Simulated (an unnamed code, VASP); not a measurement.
# HfO2: VASP beside the unnamed code

Aim: how closely do two programs agree when they are given the same cell, functional and k mesh? The structure shown is frame 120 of VASP's trajectory.

Method: plane waves, with VASP 6.6.1 beside it; single point at PBEsol, in the unnamed code.

## Step 1: The starting structure

The cell holds 36 atoms: 12 Hf and 24 O. Its edges and angles: a = 7.371 Å, b = 7.371 Å, c = 11.056 Å, α = 60.0°, β = 60.0°, γ = 60.0°. It derives from HfO2.

## Step 2: VASP: dynamics, PBEsol

This run makes the geometry at which the two programs are then compared.

Lines of VASP's logs that name or quote its potential files are left out.

Contents of INCAR:

```
SYSTEM = HfO2
PREC = Normal
ENCUT = 340
EDIFF = 1E-04
NELM = 120
ISMEAR = -1
SIGMA = 0.0259
LREAL = Auto
ALGO = VeryFast
GGA = PS
LWAVE = .FALSE.
LCHARG = .FALSE.
NCORE = 4
IBRION = 0
NSW = 120
POTIM = 1
TEBEG = 300
TEEND = 300
ISYM = 0
ISIF = 2
NELMIN = 4
MAXMIX = 40
NBLOCK = 1
RANDOM_SEED = 399084 0 0
NWRITE = 1
MDALGO = 2
SMASS = 1
```

Contents of POSCAR:

```
HfO2
   1.00000000000000
     0.0000000000000000    5.2117569162999997    5.2117569162999997
     5.2117569162999997    0.0000000000000000    5.2117569162999997
     7.8176353745000000    7.8176353745000000    0.0000000000000000
  Hf              O
    12    24
Direct
     1.0227692443691523    0.9741697075199989    0.0072655188458988
     1.0037144452931703    0.9741398729434617    0.3381076858897353
     1.0542339350642775   -0.0684114835417283    0.6726081290394721
     0.0469617619778407    0.4246571781462187    0.0069782557612786
     0.0178915347582105    0.4885627273639301    0.3257011746317037
     1.0290275917401916    0.4634475906665652    0.6588310149899748
     0.5705810901961647    0.9319552653525783   -0.0071046313781151
     0.5033060135718980   -0.0590469299598397    0.3370667845243342
     0.5399551456205256   -0.0497528740692907    0.6678255062898034
     0.5489774748864563    0.4339349980987660    0.0171854266404414
     0.4929798685831706    0.4810485712215656    0.3473620006799186
     0.5302623441678617    0.4569628738386792    0.6962132675328501
     0.3816582500299533    0.3036955729165218    0.2823923443836687
     0.3478635944259826    0.2674596278578144    0.6079157366206833
     0.3717986318722677    0.2799242003040299    0.9550266729309475
     0.4145529687934298    0.8468570374759267    0.2303858288727280
     0.4123993518171632    0.8937830101204814    0.5605574675165492
     0.4163139979985330    0.8648010167309401    0.9116545022301037
     0.9400976713765287    0.3543882008100327    0.2368510643641579
     0.8907210690444896    0.3941971133364341    0.5540087468117032
     0.9453333852202672    0.3400285589085498    0.9044874317950443
     0.8404389681705550    0.8159958164911965    0.3121709610275235
     0.8904491405049977    0.7813927651140939    0.6506960659516257
     0.8839571308778211    0.7915497649667756   -0.0446539722164410
     0.0726905118137447    0.0843797698776291    0.1333031626050137
     0.1202826918116052    0.0377884055884184    0.4392379350865344
     0.0818255153396584    0.0422473586757204    0.8071717780542890
     0.1819721075280107    0.6256010282802064    0.0925821419700879
     0.1546305049889304    0.6398774197859174    0.4244385492304378
     0.1873788386670134    0.6030168912617760    0.7607449411462681
     0.6686801072328351    0.0810883771066300    0.0864670785597839
     0.6963323142379100    0.1429173007824784    0.4519683527738736
     0.6733934207505203    0.1413289382070554    0.7561808784722504
     0.6248989181822946    0.5737436722671074    0.0987901234173014
     0.5362872927904526    0.5741098137221762    0.4687879988621754
     0.6494359120334814    0.5695574004234568    0.7712946323127128

 -0.11412513E-02  0.19936286E-02 -0.85491123E-03
 -0.17080190E-02 -0.17659136E-02  0.12090372E-02
  0.42063248E-03 -0.53022739E-02 -0.64289546E-03
 -0.11022787E-02 -0.34327982E-02 -0.13176094E-02
  0.79422055E-03  0.12191270E-02  0.39111663E-02
  0.28734127E-02  0.16737027E-02 -0.10046381E-03
 -0.28206065E-02  0.83062469E-03 -0.35132795E-02
  0.27247516E-02  0.13310917E-02  0.23943653E-02
 -0.19185430E-02 -0.83824272E-04 -0.12413527E-02
 -0.35704979E-02 -0.31886333E-02 -0.28853291E-02
  0.14460719E-02 -0.49387393E-02 -0.63134623E-03
 -0.45507326E-02 -0.39420100E-03 -0.34740033E-02
 -0.28733948E-02  0.24078304E-02  0.74472459E-02
  0.10274545E-01  0.47819129E-02  0.50269893E-02
  0.25497068E-02 -0.90411099E-02 -0.45712209E-02
  0.83639911E-02  0.15395808E-01  0.17433034E-02
 -0.71591091E-03 -0.32230761E-02  0.98878920E-02
  0.65048557E-02  0.16341771E-02  0.30669258E-02
  0.98030347E-02  0.46910165E-03  0.33605966E-02
  0.21051968E-03  0.72952213E-02 -0.41629763E-02
  0.25835963E-02 -0.13716261E-01 -0.74179203E-02
 -0.17515746E-02  0.72121157E-02 -0.23922634E-02
 -0.13743496E-01 -0.14660057E-02  0.10266213E-01
 -0.38882823E-02  0.74884375E-02  0.54317409E-02
  0.14751073E-01  0.89062521E-02  0.31318549E-02
 -0.28569710E-02  0.12408003E-01  0.69093446E-02
  0.24306342E-02 -0.20400454E-02  0.49417453E-02
  0.16268845E-02  0.10433819E-01 -0.20285717E-02
 -0.34341486E-02 -0.44299195E-02  0.34417707E-02
 -0.42411119E-02  0.48317956E-02 -0.95053749E-02
 -0.42652075E-02 -0.11665843E-01 -0.84955336E-02
 -0.23670433E-02 -0.12718504E-01  0.62941343E-02
 -0.79351653E-03 -0.15173719E-03  0.44289236E-02
 -0.17620869E-02  0.60247742E-02 -0.59657438E-02
  0.35248482E-02  0.25353644E-02  0.92500219E-02
 -0.82396333E-02  0.18280264E-02  0.59206189E-02

           1
   1.00000000000000
  0.10000000E+01  0.00000000E+00  0.00000000E+00  0.00000000E+00
  0.22987978E-01  0.97378694E+00  0.73747135E-02
  0.38248824E-02  0.97426142E+00  0.33780817E+00
  0.53623220E-01  0.93207588E+00  0.67233703E+00
  0.46611772E-01  0.42475435E+00  0.67724731E-02
  0.18307524E-01  0.48889719E+00  0.32557979E+00
  0.28902857E-01  0.46355305E+00  0.65912826E+00
  0.57059432E+00  0.93126792E+00  0.99299280E+00
  0.50340202E+00  0.94131648E+00  0.33717305E+00
  0.54001207E+00  0.94995202E+00  0.66777683E+00
  0.54873730E+00  0.43362155E+00  0.16937666E-01
  0.49230676E+00  0.48160054E+00  0.34717900E+00
  0.53032782E+00  0.45623082E+00  0.69611919E+00
  0.38287938E+00  0.30390337E+00  0.28188626E+00
  0.34781892E+00  0.26846885E+00  0.60855720E+00
  0.37024810E+00  0.28059764E+00  0.95490386E+00
  0.41539483E+00  0.84634967E+00  0.23179396E+00
  0.41310744E+00  0.89497215E+00  0.55967313E+00
  0.41614095E+00  0.86556253E+00  0.91197890E+00
  0.93952461E+00  0.35560608E+00  0.23729311E+00
  0.89100137E+00  0.39311805E+00  0.55475505E+00
  0.94305797E+00  0.34088066E+00  0.90424984E+00
  0.84106941E+00  0.81490636E+00  0.31267321E+00
  0.89261191E+00  0.78119981E+00  0.64906669E+00
  0.88556968E+00  0.79097942E+00  0.95522888E+00
  0.72430238E-01  0.85240965E-01  0.13461593E+00
  0.12241003E+00  0.36986792E-01  0.43940689E+00
  0.81870708E-01  0.43150358E-01  0.80688070E+00
  0.18262240E+00  0.62456150E+00  0.93483263E-01
  0.15486517E+00  0.64030314E+00  0.42371545E+00
  0.18733735E+00  0.60123455E+00  0.76139066E+00
  0.66715508E+00  0.80983336E-01  0.85991518E-01
  0.69594307E+00  0.14451423E+00  0.45060095E+00
  0.67387989E+00  0.14169227E+00  0.75583716E+00
  0.62507363E+00  0.57242429E+00  0.99444313E-01
  0.53707978E+00  0.57509216E+00  0.46858399E+00
  0.65096978E+00  0.56915955E+00  0.77050589E+00
 -0.15501641E-03  0.41057293E-03 -0.27871461E-03
  0.79647825E-03 -0.49182907E-03 -0.22339329E-03
 -0.10118990E-03 -0.57337800E-03 -0.84492393E-04
 -0.17472431E-03  0.32593570E-03  0.11770594E-03
  0.63559600E-04  0.97146992E-03 -0.42534789E-03
 -0.19377936E-04 -0.17009203E-02  0.32975587E-03
  0.81587704E-04  0.71073455E-03 -0.26880538E-04
  0.44972404E-03  0.22049845E-03  0.28482841E-04
  0.47362878E-03 -0.12279770E-02  0.54196765E-03
 -0.17302326E-02  0.11324217E-02  0.58311618E-03
  0.14683402E-02 -0.90691247E-03 -0.84483356E-03
  0.13682856E-03  0.16590094E-03 -0.12514929E-03
 -0.21260933E-02  0.23719944E-02  0.58544344E-03
  0.88478153E-03 -0.79469885E-03  0.80614201E-03
 -0.20196137E-02 -0.21318191E-02  0.25756829E-02
 -0.43867971E-02  0.49785256E-02  0.78768237E-03
 -0.24039855E-03 -0.29679527E-03 -0.14241878E-02
 -0.11779556E-02  0.18966810E-02 -0.10597049E-05
  0.21225675E-02  0.21638430E-03 -0.56769106E-03
 -0.84192536E-04 -0.15680601E-02 -0.29168242E-03
 -0.18650793E-02  0.72680912E-03  0.86305161E-03
  0.13121925E-02  0.56522074E-03  0.47934130E-03
 -0.65820831E-03  0.13960952E-03 -0.25637056E-03
  0.31109202E-02  0.15499617E-02 -0.11811722E-02
  0.45950537E-05 -0.16821232E-02  0.12670216E-02
  0.12680456E-02  0.79730593E-03 -0.85771389E-03
  0.78620253E-03  0.15927515E-02 -0.86918719E-03
 -0.41643505E-02  0.19918528E-02 -0.19124387E-02
  0.11417799E-02  0.46051983E-03 -0.17113641E-02
 -0.16241690E-02 -0.77953844E-03  0.46210957E-04
  0.80228130E-04 -0.18077824E-02  0.15559551E-02
 -0.83062619E-03 -0.14316926E-02  0.12216557E-02
 -0.24307275E-02  0.25996458E-02  0.15765646E-02
  0.12243975E-03  0.17244946E-02  0.46269239E-03
 -0.14536308E-02  0.15904082E-02 -0.28893563E-03
 -0.21582713E-02 -0.19614042E-02  0.16834345E-02
  0.00000000E+00  0.00000000E+00  0.00000000E+00
  0.00000000E+00  0.00000000E+00  0.00000000E+00
  0.00000000E+00  0.00000000E+00  0.00000000E+00
  0.00000000E+00  0.00000000E+00  0.00000000E+00
  0.00000000E+00  0.00000000E+00  0.00000000E+00
  0.00000000E+00  0.00000000E+00  0.00000000E+00
  0.00000000E+00  0.00000000E+00  0.00000000E+00
  0.00000000E+00  0.00000000E+00  0.00000000E+00
  0.00000000E+00  0.00000000E+00  0.00000000E+00
  0.00000000E+00  0.00000000E+00  0.00000000E+00
  0.00000000E+00  0.00000000E+00  0.00000000E+00
  0.00000000E+00  0.00000000E+00  0.00000000E+00
  0.00000000E+00  0.00000000E+00  0.00000000E+00
  0.00000000E+00  0.00000000E+00  0.00000000E+00
  0.00000000E+00  0.00000000E+00  0.00000000E+00
  0.00000000E+00  0.00000000E+00  0.00000000E+00
  0.00000000E+00  0.00000000E+00  0.00000000E+00
  0.00000000E+00  0.00000000E+00  0.00000000E+00
  0.00000000E+00  0.00000000E+00  0.00000000E+00
  0.00000000E+00  0.00000000E+00  0.00000000E+00
  0.00000000E+00  0.00000000E+00  0.00000000E+00
  0.00000000E+00  0.00000000E+00  0.00000000E+00
  0.00000000E+00  0.00000000E+00  0.00000000E+00
  0.00000000E+00  0.00000000E+00  0.00000000E+00
  0.00000000E+00  0.00000000E+00  0.00000000E+00
  0.00000000E+00  0.00000000E+00  0.00000000E+00
  0.00000000E+00  0.00000000E+00  0.00000000E+00
  0.00000000E+00  0.00000000E+00  0.00000000E+00
  0.00000000E+00  0.00000000E+00  0.00000000E+00
  0.00000000E+00  0.00000000E+00  0.00000000E+00
  0.00000000E+00  0.00000000E+00  0.00000000E+00
  0.00000000E+00  0.00000000E+00  0.00000000E+00
  0.00000000E+00  0.00000000E+00  0.00000000E+00
  0.00000000E+00  0.00000000E+00  0.00000000E+00
  0.00000000E+00  0.00000000E+00  0.00000000E+00
  0.00000000E+00  0.00000000E+00  0.00000000E+00
```

Contents of KPOINTS:

```
Automatic mesh
0
Gamma
1 1 1
0 0 0
```

PAW data sets: Hf and O (PBE family, release 64).

Started as:

```console
mpirun -np 4 vasp_gam
```

Numbers of over 12 decimals in the logs are rounded to 6 here.

Log:

```text
[banner, memory and clock lines left out]
running    4 mpi-ranks, on    1 nodes
[...]
|                                                                             |
|               ----> ADVICE to this user running VASP <----                  |
|                                                                             |
|     You enforced a specific xc type in the INCAR file but a different       |
|     [... a line on the potential file left out ...]
|     I HOPE YOU KNOW WHAT YOU ARE DOING!                                     |
|                                                                             |

 LDA part: xc-table for (Slater+PW92), standard interpolation
|                                                                             |
|           W    W    AA    RRRRR   N    N  II  N    N   GGGG   !!!           |
|           W    W   A  A   R    R  NN   N  II  NN   N  G    G  !!!           |
|           W    W  A    A  R    R  N N  N  II  N N  N  G       !!!           |
[...]
111 T=    82. E= -.36684091E+03 F= -.37790607E+03 E0= -.37790607E+03  EK= 0.37240E+00 SP= 0.99E+01 SK= 0.81E+00
    112 T=    82. E= -.36684091E+03 F= -.37791502E+03 E0= -.37791502E+03  EK= 0.36889E+00 SP= 0.99E+01 SK= 0.78E+00
    113 T=    81. E= -.36684092E+03 F= -.37792512E+03 E0= -.37792512E+03  EK= 0.36686E+00 SP= 0.10E+02 SK= 0.75E+00
    114 T=    81. E= -.36684093E+03 F= -.37793640E+03 E0= -.37793640E+03  EK= 0.36632E+00 SP= 0.10E+02 SK= 0.71E+00
    115 T=    81. E= -.36684094E+03 F= -.37794887E+03 E0= -.37794887E+03  EK= 0.36720E+00 SP= 0.10E+02 SK= 0.68E+00
    116 T=    82. E= -.36684096E+03 F= -.37796239E+03 E0= -.37796239E+03  EK= 0.36936E+00 SP= 0.10E+02 SK= 0.65E+00
    117 T=    82. E= -.36684097E+03 F= -.37797682E+03 E0= -.37797682E+03  EK= 0.37259E+00 SP= 0.10E+02 SK= 0.62E+00
    118 T=    83. E= -.36684099E+03 F= -.37799192E+03 E0= -.37799192E+03  EK= 0.37664E+00 SP= 0.10E+02 SK= 0.59E+00
    119 T=    84. E= -.36684103E+03 F= -.37800739E+03 E0= -.37800739E+03  EK= 0.38119E+00 SP= 0.10E+02 SK= 0.57E+00
    120 T=    85. E= -.36684106E+03 F= -.37802293E+03 E0= -.37802293E+03  EK= 0.38594E+00 SP= 0.10E+02 SK= 0.54E+00
Information: wavefunction orthogonal band  109  0.8709
Information: wavefunction orthogonal band  114  0.8886
[...]
prediction of wavefunctions
 wavefunctions rotated
```

From OUTCAR (step 2):

```text
  Total      -98.8067022    -99.4423388    -76.2957382     -2.4720196      1.4488146     -1.2512730
  in kB     -372.7548284   -375.1528096   -287.8307259     -9.3258578      5.4657491     -4.7205103
  external PRESSURE =    -345.2461213 kB  Pullay stress =       0.0000000 kB

 POSITION                                       TOTAL-FORCE (eV/Angst)
 -----------------------------------------------------------------------------------
     12.77459      8.03540      5.17827        -0.097567     -0.187800     -0.357198
      7.78433      2.66503      5.13127         0.092240      0.279476     -0.165152
     10.15679      5.44445      5.20994        -0.564273      0.162298     -0.604846
      2.30615      0.19265      2.45042         0.160613      0.012783     -0.143913
      5.09223      2.79069      2.69418        -0.194403      0.489536     -0.174772
      7.59653      5.41019      2.48013        -0.044467     -0.451664      0.477189
      4.87583      2.94573      7.73014         0.112811      0.109299      0.374437
      7.64964      5.34090      7.63788        -0.059336     -0.421699     -0.085977
     10.24345      8.00011      7.77923        -0.185414      0.503532      0.098552
      2.31540      2.84285      5.03483         0.344135      0.389948      0.361559
      5.17315      5.29777      5.15788        -0.142768     -0.305761      0.051379
      7.57449      8.10645      5.03090         0.210548     -0.299087      0.352283
      3.95644      4.32585      3.53137        -0.308106      0.194043     -0.320811
      6.59006      6.91085      3.43999         0.386027      0.066539     -0.207047
[...]
-----------------------------------------------------------------------------------
    total drift:                               -0.003397      0.012266     -0.007475

  FREE ENERGIE OF THE ION-ELECTRON SYSTEM (eV)
  ---------------------------------------------------
  free  energy   TOTEN  =      -378.0229323743 eV

  energy  without entropy=     -378.0229323743  energy(sigma->0) =     -378.02293237

[... 3 further parts left out ...]
[key lines of the parts left out:]
E-fermi :   3.8608
```

(Continued in part 2 of 2.)

[Lines on the potential files, build, host, timing and source positions are cut from VASP's logs without a mark.]

[Logs are printed without paths, hosts, clocks, repeated set-up lines and the standing remarks that a program may print on its own settings, such as how far it seeks lower states.]

[Hosts, paths, dates, database ids (printed as entryN), source tags and the programs' standing remarks are cut or masked in the printed files.]
